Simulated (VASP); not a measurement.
# BaZn (Pm-3m) in VASP: settings compared

The runs below take BaZn through single point, with revPBE, RPBE, LDA.

Everything below comes from runs of VASP 6.6.1. Logs are shortened: lines on timing, memory, paths and dates and some standing lists are left out, and cuts for length are marked.

## (1) The crystal as given

It takes space group Pm-3m (No. 221, cubic). The conventional cell has a = 4.079 Å, b = 4.079 Å, c = 4.079 Å, α = 90.00°, β = 90.00°, γ = 90.00°. Ba (site symmetry m-3m) has 8 Zn at 3.53 Å as nearest neighbours. Around Zn (site symmetry m-3m) lie 8 Ba at 3.53 Å.

The cell comes from a database or a generator and needn't be the stable form of this composition.

## (2) Single point, revPBE

Input file INCAR:

```
SYSTEM = BaZn
  ALGO = Normal
  EDIFF = 1E-7
  ENCUT = 520
  GGA = RE
  ISIF = 2
  ISMEAR = -1
  LASPH = .True.
  LCHARG = .False.
  LREAL = .False.
  LWAVE = .False.
  NBANDS = 18
  NELM = 80
  PREC = Accurate
  SIGMA = 0.05
```

Input file KPOINTS:

```
k-points
0
Gamma
  6 6 6
  0 0 0
```

Input file POSCAR:

```
BaZn
1.0
    4.0785000000      0.0000000000      0.0000000000
    0.0000000000      4.0785000000      0.0000000000
    0.0000000000      0.0000000000      4.0785000000
Ba Zn
1 1
Direct
    0.0000000000      0.0000000000      0.0000000000
    0.5000000000      0.5000000000      0.5000000000
```

Potentials or basis: VASP PAW PBE potentials, release 64 (Ba_sv, Zn).

On the command line:

```bash
> cat potpaw_PBE.64/Ba_sv/POTCAR potpaw_PBE.64/Zn/POTCAR > POTCAR
> mpirun -np 1 vasp_std > vasp.out
```

OUTCAR:

```text
SYSTEM = BaZn
   EDIFF = 1E-7
   ENCUT = 520
   GGA = RE
   ISIF = 2
   ISMEAR = -1
   LASPH = .True.
   LREAL = .False.
   NELM = 80
   PREC = Accurate

 ion  position               nearest neighbor table
   1  0.000  0.000  0.000-   2 3.53   2 3.53   2 3.53   2 3.53   2 3.53   2 3.53   2 3.53   2 3.53

   2  0.500  0.500  0.500-   1 3.53   1 3.53   1 3.53   1 3.53   1 3.53   1 3.53   1 3.53   1 3.53

  LATTYP: Found a simple cubic cell.
 ALAT       =     4.0785000000

  Lattice vectors:

 A1 = (   4.0785000000,   0.0000000000,   0.0000000000)
 A2 = (   0.0000000000,   4.0785000000,   0.0000000000)
 A3 = (   0.0000000000,   0.0000000000,   4.0785000000)

Analysis of symmetry for initial positions (statically):
=====================================================================
 Subroutine PRICEL returns:
 Original cell was already a primitive cell.

 Routine SETGRP: Setting up the symmetry group for a
 simple cubic supercell.

 Subroutine GETGRP returns: Found 48 space group operations
 (whereof 48 operations were pure point group operations)
 out of a pool of 48 trial point group operations.

The static configuration has the point symmetry O_h .

Analysis of symmetry for dynamics (positions and initial velocities):
=====================================================================
 Subroutine PRICEL returns:
 Original cell was already a primitive cell.

 Routine SETGRP: Setting up the symmetry group for a
 simple cubic supercell.

 Subroutine GETGRP returns: Found 48 space group operations
 (whereof 48 operations were pure point group operations)
 out of a pool of 48 trial point group operations.

The dynamic configuration has the point symmetry O_h .

 Subroutine INISYM returns: Found 48 space group operations
 (whereof 48 operations are pure point group operations),
 and found     1 'primitive' translations

----------------------------------------------------------------------------------------

                                     Primitive cell

  volume of cell :      67.8424

  direct lattice vectors                    reciprocal lattice vectors
     4.078500000  0.000000000  0.000000000     0.245188182  0.000000000  0.000000000
     0.000000000  4.078500000  0.000000000     0.000000000  0.245188182  0.000000000
     0.000000000  0.000000000  4.078500000     0.000000000  0.000000000  0.245188182

  length of vectors
     4.078500000  4.078500000  4.078500000     0.245188182  0.245188182  0.245188182

  position of ions in fractional coordinates (direct lattice)
     0.000000000  0.000000000  0.000000000
     0.500000000  0.500000000  0.500000000

  ion indices of the primitive-cell ions
   primitive index   ion index
                 1           1
                 2           2

----------------------------------------------------------------------------------------

 KPOINTS: k-points

Automatic generation of k-mesh.
 Grid dimensions read from file:
 generate k-points for:    6    6    6

 Generating k-lattice:

  Cartesian coordinates                     Fractional coordinates (reciprocal lattice)
     0.040864697  0.000000000  0.000000000     0.166666667  0.000000000  0.000000000
     0.000000000  0.040864697  0.000000000     0.000000000  0.166666667  0.000000000
     0.000000000  0.000000000  0.040864697     0.000000000  0.000000000  0.166666667

  Length of vectors
     0.040864697  0.040864697  0.040864697

  Shift w.r.t. Gamma in fractional coordinates (k-lattice)
     0.000000000  0.000000000  0.000000000

 Subroutine IBZKPT returns following result:
 ===========================================

 Found     20 irreducible k-points:

 Following reciprocal coordinates:
            Coordinates               Weight
  0.000000  0.000000  0.000000      1.000000
  0.166667  0.000000  0.000000      6.000000
  0.333333  0.000000  0.000000      6.000000
  0.500000  0.000000  0.000000      3.000000
  0.166667  0.166667  0.000000     12.000000
  0.333333  0.166667  0.000000     24.000000
[... 12 lines left out ...]
  0.500000  0.500000  0.333333      6.000000
  0.500000  0.500000  0.500000      1.000000
   k-points           NKPTS =     20   k-points in BZ     NKDIM =     20   number of bands    NBANDS=     18
   number of dos      NEDOS =    301   number of ions     NIONS =      2
   total plane-waves  NPLWV =  27000
   dimension x,y,z NGX =    30 NGY =   30 NGZ =   30
   dimension x,y,z NGXF=    60 NGYF=   60 NGZF=   60
   ions per type =               1   1
   NGX,Y,Z   is equivalent  to a cutoff of  12.23, 12.23, 12.23 a.u.
   NGXF,Y,Z  is equivalent  to a cutoff of  24.46, 24.46, 24.46 a.u.
 SYSTEM =  BaZn
   PREC   = accura    normal or accurate (medium, high low for compatibility)
   ISTART =      0    job   : 0-new  1-cont  2-samecut
   ICHARG =      2    charge: 1-file 2-atom 10-const
   ISPIN  =      1    spin polarized calculation?
   LNONCOLLINEAR =      F non collinear calculations
   LSORBIT =      F    spin-orbit coupling
   LASPH  =      T    aspherical Exc in radial PAW
   ENCUT  =  520.0 eV  38.22 Ry    6.18 a.u.   7.58  7.58  7.58*2*pi/ulx,y,z
   NELM   =     80;   NELMIN=  2; NELMDL= -5     # of ELM steps
   EDIFF  = 0.1E-06   stopping-criterion for ELM
   LREAL  =      F    real-space projection
   EDIFFG = 0.1E-05   stopping-criterion for IOM
   NSW    =      0    number of steps for IOM
   IBRION =     -1    ionic relax: 0-MD 1-quasi-New 2-CG
   NFREE  =      0    steps in history (QN), initial steepest desc. (CG)
   ISIF   =      2    stress and relaxation
   ISYM   =      2    0-nonsym 1-usesym 2-fastsym
   POTIM  = 0.5000    time-step for ionic-motion
   TEBEG  =    0.0;   TEEND  =   0.0 temperature during run
   PSTRESS=    0.0 pullay stress
   NELECT =      22.0000    total number of electrons
   NUPDOWN=      -1.0000    fix difference up-down
   EMIN   =  10.00;   EMAX   =-10.00  energy-range for DOS
   EFERMI =   0.00;   METHOD = LEGACY
   ISMEAR =    -1;   SIGMA  =   0.05  broadening in eV -4-tet -1-fermi 0-gaus
   EFERMI_NEDOS =   21; number of points for ismear=-14 and -15
   IALGO  =     38    algorithm
   IMIX   =      4    mixing-type and parameters
     AMIX     =   0.40;   BMIX     =  1.00
     AMIX_MAG =   1.60;   BMIX_MAG =  1.00
  volume/ion in A,a.u.               =      33.92       228.91
  Fermi-wavevector in a.u.,A,eV,Ry     =   1.124731  2.125433 17.211634  1.265019
  Thomas-Fermi vector in A             =   2.261404
   LORBIT       =      0    0 simple, 1 ext, 2 COOP (PROOUT), +10 PAW based schemes
   GGA     = RE    functional components
   LHFCALC =     F    Hartree Fock is set to
   AEXX    =    0.0000 exact exchange contribution
   IVDW    =     0    specifies the selected vdW correction
   LEPSILON=     F    determine dielectric tensor
   LRPA    =     F    only Hartree local field effects (RPA)
 non-spin polarized calculation
  energy-cutoff  :      520.00
  volume of cell :       67.84
 maximum number of plane-waves:      1856
   NGX = 15   NGY = 15   NGZ = 15

 number of electron      21.9999997 magnetization

 Free energy of the ion-electron system (eV)
  ---------------------------------------------------
  ext. energy  EPLUGINS =         0.00000000
  ---------------------------------------------------
  free energy    TOTEN  =        -2.86161121 eV

  energy without entropy =       -2.85206271  energy(sigma->0) =       -2.85683696

 E-fermi :   2.2703     XC(G=0):  -8.7855

 val. band max:        2.0216451354   @ k =   0.3333   0.3333   0.1667
 cond. band min:       2.3040023984   @ k =   0.5000   0.5000   0.1667
 fundamental gap:      0.2823572629
 Fermi energy:         2.2702874393

 k-point     1 :       0.0000    0.0000    0.0000
  band No.  band energies     occupation
      1     -26.0703      2.00000
      2     -11.0545      2.00000
      3     -11.0545      2.00000
      4     -11.0545      2.00000
      5      -4.7482      2.00000
      6      -4.7482      2.00000
[... 10 lines left out ...]
     17       7.2067      0.00000
     18       7.2067      0.00000

 k-point     2 :       0.1667    0.0000    0.0000
  band No.  band energies     occupation
      1     -26.0593      2.00000
      2     -11.2245      2.00000
      3     -11.0404      2.00000
      4     -11.0404      2.00000
      5      -4.7438      2.00000
      6      -4.7257      2.00000
[... 10 lines left out ...]
     17       8.2076      0.00000
     18       8.2076      0.00000

 k-point     3 :       0.3333    0.0000    0.0000
  band No.  band energies     occupation
      1     -26.0373      2.00000
      2     -11.5386      2.00000
      3     -11.0120      2.00000
      4     -11.0120      2.00000
      5      -4.7350      2.00000
      6      -4.6823      2.00000
[... 10 lines left out ...]
     17       8.8231      0.00000
     18       9.5902      0.00000

 k-point     4 :       0.5000    0.0000    0.0000
  band No.  band energies     occupation
      1     -26.0262      2.00000
      2     -11.6849      2.00000
      3     -10.9977      2.00000
      4     -10.9977      2.00000
      5      -4.7306      2.00000
      6      -4.6794      2.00000
[... 10 lines left out ...]
     17       8.4856      0.00000
     18       9.8471      0.00000

 k-point     5 :       0.1667    0.1667    0.0000
  band No.  band energies     occupation
      1     -26.0485      2.00000
      2     -11.2221      2.00000
      3     -11.1883      2.00000
      4     -11.0261      2.00000
      5      -4.7324      2.00000
      6      -4.7135      2.00000
[... 10 lines left out ...]
     17       7.4233      0.00000
     18       9.1514      0.00000

 k-point     6 :       0.3333    0.1667    0.0000
  band No.  band energies     occupation
      1     -26.0267      2.00000
      2     -11.5119      2.00000
      3     -11.1656      2.00000
      4     -10.9971      2.00000
      5      -4.7243      2.00000
      6      -4.6939      2.00000
[... 10 lines left out ...]
     17       8.0850      0.00000
     18       9.6684      0.00000

 k-point     7 :       0.5000    0.1667    0.0000
  band No.  band energies     occupation
      1     -26.0158      2.00000
      2     -11.6541      2.00000
      3     -11.1467      2.00000
      4     -10.9825      2.00000
      5      -4.7213      2.00000
      6      -4.6964      2.00000
[... 10 lines left out ...]
     17       8.9181      0.00000
     18       9.1602      0.00000

 k-point     8 :       0.3333    0.3333    0.0000
  band No.  band energies     occupation
      1     -26.0055      2.00000
      2     -11.4704      2.00000
      3     -11.4399      2.00000
      4     -10.9669      2.00000
      5      -4.7191      2.00000
      6      -4.7127      2.00000
[... 10 lines left out ...]
     17       7.4718      0.00000
     18       8.9400      0.00000
[... 145 lines left out ...]
     17       8.6417      0.00000
     18      10.0829      0.00000

 k-point    16 :       0.5000    0.5000    0.1667
  band No.  band energies     occupation
      1     -25.9741      2.00000
      2     -11.5378      2.00000
      3     -11.5378      2.00000
      4     -11.0784      2.00000
      5      -4.7234      2.00000
      6      -4.7062      2.00000
[... 10 lines left out ...]
     17       8.8170      0.00000
     18       9.6976      0.00000

 k-point    17 :       0.3333    0.3333    0.3333
  band No.  band energies     occupation
      1     -25.9745      2.00000
      2     -11.4063      2.00000
      3     -11.3808      2.00000
      4     -11.3808      2.00000
      5      -4.7165      2.00000
      6      -4.6899      2.00000
[... 10 lines left out ...]
     17       9.8901      0.00000
     18       9.8901      0.00000

 k-point    18 :       0.5000    0.3333    0.3333
  band No.  band energies     occupation
      1     -25.9640      2.00000
      2     -11.5196      2.00000
      3     -11.3731      2.00000
      4     -11.3607      2.00000
      5      -4.7121      2.00000
      6      -4.6956      2.00000
[... 10 lines left out ...]
     17       9.1151      0.00000
     18      11.1943      0.00000

 k-point    19 :       0.5000    0.5000    0.3333
  band No.  band energies     occupation
      1     -25.9537      2.00000
      2     -11.4952      2.00000
      3     -11.4952      2.00000
      4     -11.3466      2.00000
      5      -4.6943      2.00000
      6      -4.6907      2.00000
[... 10 lines left out ...]
     17       8.9114      0.00000
     18      10.1058      0.00000

 k-point    20 :       0.5000    0.5000    0.5000
  band No.  band energies     occupation
      1     -25.9434      2.00000
      2     -11.4736      2.00000
      3     -11.4736      2.00000
      4     -11.4736      2.00000
      5      -4.6819      2.00000
      6      -4.6819      2.00000
[... 10 lines left out ...]
     17       8.9604      0.00000
     18       8.9604      0.00000

------------------------ aborting loop because EDIFF is reached ----------------------------------------

  FORCE on cell =-STRESS in cart. coord.  units (eV):
  Direction    XX          YY          ZZ          XY          YZ          ZX
  --------------------------------------------------------------------------------------
  -------------------------------------------------------------------------------------
  Total        0.7588520      0.7588520      0.7588520      0.0000000      0.0000000      0.0000000
  in kB       17.9211662     17.9211662     17.9211662      0.0000000      0.0000000      0.0000000
  external PRESSURE =      17.9211662 kB  Pullay stress =       0.0000000 kB

 VOLUME and BASIS-vectors are now :
 -----------------------------------------------------------------------------
  energy-cutoff  :      520.00
  volume of cell :       67.84
      direct lattice vectors                 reciprocal lattice vectors
     4.078500000  0.000000000  0.000000000     0.245188182  0.000000000  0.000000000
     0.000000000  4.078500000  0.000000000     0.000000000  0.245188182  0.000000000
     0.000000000  0.000000000  4.078500000     0.000000000  0.000000000  0.245188182

 POSITION                                       TOTAL-FORCE (eV/Angst)
 -----------------------------------------------------------------------------------
      0.00000      0.00000      0.00000         0.000000      0.000000      0.000000
      2.03925      2.03925      2.03925         0.000000      0.000000      0.000000
 -----------------------------------------------------------------------------------
    total drift:                                0.000000      0.000000      0.000000

  FREE ENERGIE OF THE ION-ELECTRON SYSTEM (eV)
  ---------------------------------------------------
  free  energy   TOTEN  =        -2.8616112149 eV

  energy  without entropy=       -2.8520627149  energy(sigma->0) =       -2.85683696
```

Run time: 25 s. Hardware: 1 thread of AMD EPYC 7R43 (Zen 3), shared host; peak memory 0.14 GiB.

What came out:

```yaml
Free_energy: -2.8616 eV
Pressure: 1.8 GPa
Band_gap_on_the_k_mesh: none (metal or under the smearing width)
```

Levels at points of the mesh, in eV from the Fermi level:
| k point | band 9 | band 10 | band 11 | band 12 | band 13 | band 14 |
| --- | --- | --- | --- | --- | --- | --- |
| (0.00, 0.00, 0.00) | -6.95 | -5.32 | 0.54 | 0.54 | 3.86 | 3.86 |
| (0.50, 0.00, 0.00) | -6.93 | -3.28 | -1.87 | 1.15 | 1.66 | 1.66 |
| (0.50, 0.50, 0.00) | -6.90 | -3.73 | 0.76 | 0.76 | 1.01 | 3.22 |
| (0.50, 0.50, 0.50) | -6.89 | -1.82 | -1.23 | -1.23 | -1.23 | 5.88 |

Caveat: the PAW data sets were made with another functional, which shifts forces and pressure a little.

[end of part 1 of 2]
